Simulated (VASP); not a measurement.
A run of VASP 6.6.1:

File INCAR:

```
SYSTEM = Li4H4Rh
ALGO = Normal ; EDIFF = 1E-7
ENCUT = 520 ; GGA = PE
ISIF = 2 ; ISMEAR = 0
LASPH = .TRUE. ; LCHARG = .TRUE.
LELF = .TRUE. ; LREAL = .FALSE.
LVHAR = .TRUE. ; LWAVE = .FALSE.
NBANDS = 26 ; NELM = 100
PREC = Accurate ; SIGMA = 0.1
```

The input KPOINTS:

```
k-points
0
G
  6 6 6
  0 0 0
```

POSCAR

```
Li4H4Rh
1.0
   -3.1097920000      3.1097920000      2.0444290000
    3.1097920000     -3.1097920000      2.0444290000
    3.1097920000      3.1097920000     -2.0444290000
Li H Rh
4 4 1
Direct
    0.7795400000      0.3857530000      0.1652940000
    0.2204600000      0.6142470000      0.8347060000
    0.6142470000      0.7795400000      0.3937870000
    0.3857530000      0.2204600000      0.6062130000
    0.7348770000      0.0662930000      0.8011700000
    0.2651230000      0.9337070000      0.1988300000
    0.9337070000      0.7348770000      0.6685840000
    0.0662930000      0.2651230000      0.3314160000
    0.0000000000      0.0000000000      0.0000000000
```

Potentials or basis: VASP PAW PBE potentials, release 64 (Li_sv, H, Rh_pv).

Run with:

```bash
$ cat potpaw_PBE.64/Li_sv/POTCAR potpaw_PBE.64/H/POTCAR potpaw_PBE.64/Rh_pv/POTCAR > POTCAR
$ mpirun -np 1 vasp_std > vasp.out
```

Hardware: 1 thread of Intel(R) Xeon(R) 6975P-C (Granite Rapids), with other jobs on the host.

Task: How long does it take, and how much memory?

Result: Run time: 35 s on 1 thread of Intel(R) Xeon(R) 6975P-C (Granite Rapids) (shared host), peak memory 0.24 GiB. Counts: scf iterations 16, k points 36.
